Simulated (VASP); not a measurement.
# LiCd (Fd-3m) in VASP: settings compared, part 3 of 3

VASP 6.6.1. The steps go on from the part before.

### 7 Relaxation of cell and atoms, LDA

This run uses another cell than the first one, of 18.50 Å³/atom.

The input, INCAR:

```
SYSTEM = LiCd
PREC = Accurate
ENCUT = 600
EDIFF = 1E-6
ISMEAR = -1
SIGMA = 0.05
LREAL = .False.
LASPH = .True.
NELM = 100
ALGO = Normal
ISIF = 3
LWAVE = .False.
LCHARG = .False.
IBRION = 2
NSW = 80
EDIFFG = -0.01
```

The input, KPOINTS:

```
regular mesh
0
Gamma
  7 7 7
  0 0 0
```

The input, POSCAR:

```
LiCd
1.0
    0.0000000000      3.3324203900      3.3324203900
    3.3324203900      0.0000000000      3.3324203900
    3.3324203900      3.3324203900      0.0000000000
Li Cd
2 2
Direct
    0.2500000000      0.2500000000      0.2500000000
    0.0000000000      0.0000000000      0.0000000000
    0.7500000000      0.7500000000      0.7500000000
    0.5000000000      0.5000000000      0.5000000000
```

Potentials or basis: VASP PAW LDA potentials, release 64 (Li_sv, Cd).

On the command line:

```console
$ cat potpaw_LDA.64/Li_sv/POTCAR potpaw_LDA.64/Cd/POTCAR > POTCAR
$ mpirun -np 1 vasp_std > vasp.out
```

OUTCAR:

```text
SYSTEM = LiCd
   PREC = Accurate
   ENCUT = 600
   EDIFF = 1E-6
   ISMEAR = -1
   LREAL = .False.
   LASPH = .True.
   NELM = 100
   ISIF = 3
   IBRION = 2
   NSW = 80
   EDIFFG = -0.01

 ion  position               nearest neighbor table
   1  0.250  0.250  0.250-   4 2.89   4 2.89   4 2.89   4 2.89
   2  0.000  0.000  0.000-   3 2.89   3 2.89   3 2.89   3 2.89
   3  0.750  0.750  0.750-   2 2.89   4 2.89   4 2.89   4 2.89   4 2.89   2 2.89   2 2.89   2 2.89

   4  0.500  0.500  0.500-   1 2.89   3 2.89   1 2.89   1 2.89   1 2.89   3 2.89   3 2.89   3 2.89

  LATTYP: Found a face centered cubic cell.
 ALAT       =     6.6648407800

  Lattice vectors:

 A1 = (   0.0000000000,   3.3324203900,   3.3324203900)
 A2 = (   3.3324203900,   0.0000000000,   3.3324203900)
 A3 = (   3.3324203900,   3.3324203900,   0.0000000000)

Analysis of symmetry for initial positions (statically):
=====================================================================
 Subroutine PRICEL returns:
 Original cell was already a primitive cell.

 Routine SETGRP: Setting up the symmetry group for a
 face centered cubic supercell.

 Subroutine GETGRP returns: Found 48 space group operations
 (whereof 24 operations were pure point group operations)
 out of a pool of 48 trial point group operations.

The static configuration has the point symmetry T_d .
 The point group associated with its full space group is O_h .

Analysis of symmetry for dynamics (positions and initial velocities):
[... 147 lines left out ...]
 NGX is ok and might be reduce to    40
   NGX = 19   NGY = 19   NGZ = 19

--------------------------------------- Ionic step        1  -------------------------------------------

 number of electron      29.9999998 magnetization

 Free energy of the ion-electron system (eV)
  ---------------------------------------------------
  ext. energy  EPLUGINS =         0.00000000
  ---------------------------------------------------
  free energy    TOTEN  =        -8.27807730 eV

  energy without entropy =       -8.25198025  energy(sigma->0) =       -8.26502877

 E-fermi :   1.9173     XC(G=0):  -9.8900

 val. band max:        1.9170464924   @ k =   0.2857   0.2857   0.0000
 cond. band min:       1.9795557073   @ k =  -0.4286   0.1429   0.0000
 fundamental gap:      0.0625092149
 Fermi energy:         1.9172666964

 k-point     1 :       0.0000    0.0000    0.0000
  band No.  band energies     occupation
      1     -43.4697      2.00000
      2     -43.4437      2.00000
      3      -7.0587      2.00000
      4      -7.0587      2.00000
      5      -7.0587      2.00000
      6      -7.0182      2.00000
[... 504 lines left out ...]
--------------------------------------- Ionic step        3  -------------------------------------------

 number of electron      30.0000002 magnetization

 Free energy of the ion-electron system (eV)
  ---------------------------------------------------
  ext. energy  EPLUGINS =         0.00000000
  ---------------------------------------------------
  free energy    TOTEN  =        -8.34230232 eV

  energy without entropy =       -8.31962806  energy(sigma->0) =       -8.33096519

 E-fermi :   2.3407     XC(G=0): -10.2499

 val. band max:        2.3248007422   @ k =  -0.2857   0.1429   0.0000
 cond. band min:       2.3875538289   @ k =  -0.1429   0.1429   0.0000
 fundamental gap:      0.0627530867
 Fermi energy:         2.3407468940

 k-point     1 :       0.0000    0.0000    0.0000
  band No.  band energies     occupation
      1     -42.8921      2.00000
      2     -42.8570      2.00000
      3      -6.8268      2.00000
      4      -6.8268      2.00000
      5      -6.8268      2.00000
      6      -6.7840      2.00000
[... 460 lines left out ...]
  FREE ENERGIE OF THE ION-ELECTRON SYSTEM (eV)
  ---------------------------------------------------
  free  energy   TOTEN  =        -8.3423023217 eV

  energy  without entropy=       -8.3196280609  energy(sigma->0) =       -8.33096519

 reached required accuracy - stopping structural energy minimisation
```

OSZICAR:

```text
N       E                     dE             d eps       ncg     rms          rms(c)
DAV:   1     0.219509651024E+03    0.21951E+03   -0.15524E+04   760   0.175E+03
DAV:   2     0.281790239387E+01   -0.21669E+03   -0.21025E+03   772   0.415E+02
DAV:   3    -0.830364295316E+01   -0.11122E+02   -0.11045E+02  1264   0.852E+01
DAV:   4    -0.881995128869E+01   -0.51631E+00   -0.51081E+00   945   0.132E+01
[... 23 lines left out ...]
DAV:   4    -0.834235387083E+01    0.30845E-02   -0.45628E-03  1008   0.549E-01    0.115E-01
DAV:   5    -0.834232000707E+01    0.33864E-04   -0.59675E-04  1002   0.181E-01    0.576E-02
DAV:   6    -0.834230644106E+01    0.13566E-04   -0.25456E-05  1033   0.315E-02    0.356E-02
DAV:   7    -0.834230286317E+01    0.35779E-05   -0.50341E-05  1004   0.507E-02    0.944E-03
DAV:   8    -0.834230232171E+01    0.54145E-06   -0.48877E-06   750   0.146E-02
   3 F= -.83423023E+01 E0= -.83309652E+01  d E =-.642250E-01
```

It took 1.8 min on 1 thread of Intel Xeon 8259CL, shared host; peak memory 0.22 GiB.

Results:

```yaml
Free_energy: -8.3423 eV
Relaxed_volume: 17.07 Å³/atom
Relaxed_cell: a = 4.588 Å, b = 4.588 Å, c = 4.588 Å, α = 60.00°, β = 60.00°, γ = 60.00°
Space_group_after_relaxing_to_0.1_Å: Fd-3m (No. 227)
Energy_gained_by_relaxing: 16.1 meV/atom
Ionic_steps: 3
Pressure_after_relaxing: -0.1 GPa
Band_gap_on_the_k_mesh: zero (bands 15 and 16 overlap by 4.57 eV)
```

Step by step:
```
step  energy change (eV)  largest force (eV/Å)  pressure (GPa)  volume (Å³)
   1              0.0000                0.0000           -3.25        74.01
   2             -0.0567                0.0000           -1.24        70.07
   3             -0.0642                0.0000           -0.06        68.28
```

Final structure:
```
Li Cd
1.0
     0.00000    3.24411    3.24411
     3.24411    0.00000    3.24411
     3.24411    3.24411    0.00000
Li Cd
2 2
Direct
  0.25000 0.25000 0.25000
  0.00000 0.00000 0.00000
  0.75000 0.75000 0.75000
  0.50000 0.50000 0.50000
```

Levels at points of the mesh, in eV from the Fermi level:
| k point | band 11 | band 12 | band 13 | band 14 | band 15 | band 16 | band 17 | band 18 | band 19 |
| --- | --- | --- | --- | --- | --- | --- | --- | --- | --- |
| (0.00, 0.00, 0.00) | -8.11 | -8.11 | -7.45 | 3.57 | 3.57 | 3.57 | 3.59 | 3.59 | 3.59 |

Caveat: the cutoff is under 1.25 times the usual one of these potentials, so pressure, stress and relaxed cells hold a basis-set (Pulay) error.

### 8 Overview

```tsv
task	level	potentials or basis	cell	cutoff (eV)	gap on the mesh (eV)	pressure (GPa)	relaxed volume (Å³/atom)
single point	PBEsol+D3(BJ)	VASP PAW PBE potentials, release 64 (Li_sv, Cd)	a = 4.566 Å, angles 60.0°, 4 atoms	520	none	-	-
single point	LDA	VASP PAW LDA potentials, release 64 (Li_sv, Cd)	a = 4.580 Å, angles 60.0°, 4 atoms	520	none	-	-
single point	PBEsol	VASP PAW PBE potentials, release 64 (Li_sv, Cd)	a = 4.668 Å, angles 60.0°, 4 atoms	520	none	-	-
relaxation of cell and atoms	PBEsol+D3(BJ)	VASP PAW PBE potentials, release 64 (Li_sv, Cd)	relaxed from a = 4.713 Å, angles 60.0°, 4 atoms	600	none	-0.1	16.88
relaxation of cell and atoms	PBEsol	VASP PAW PBE potentials, release 64 (Li_sv, Cd)	relaxed from a = 4.713 Å, angles 60.0°, 4 atoms	600	none	0.0	18.00
relaxation of cell and atoms	LDA	VASP PAW LDA potentials, release 64 (Li_sv, Cd)	relaxed from a = 4.713 Å, angles 60.0°, 4 atoms	600	none	-0.1	17.07
```

Alike in all rows: no spin polarisation; k mesh 7 × 7 × 7; smearing fermi-dirac 0.05 eV.

Caveats: the cutoff is under 1.25 times the usual one of these potentials, so pressure, stress and relaxed cells hold a basis-set (Pulay) error; the PAW data sets were made with another functional, which shifts forces and pressure a little (at least some runs).

Total energies depend on the potentials used, so only differences within one code and one set of settings carry meaning.
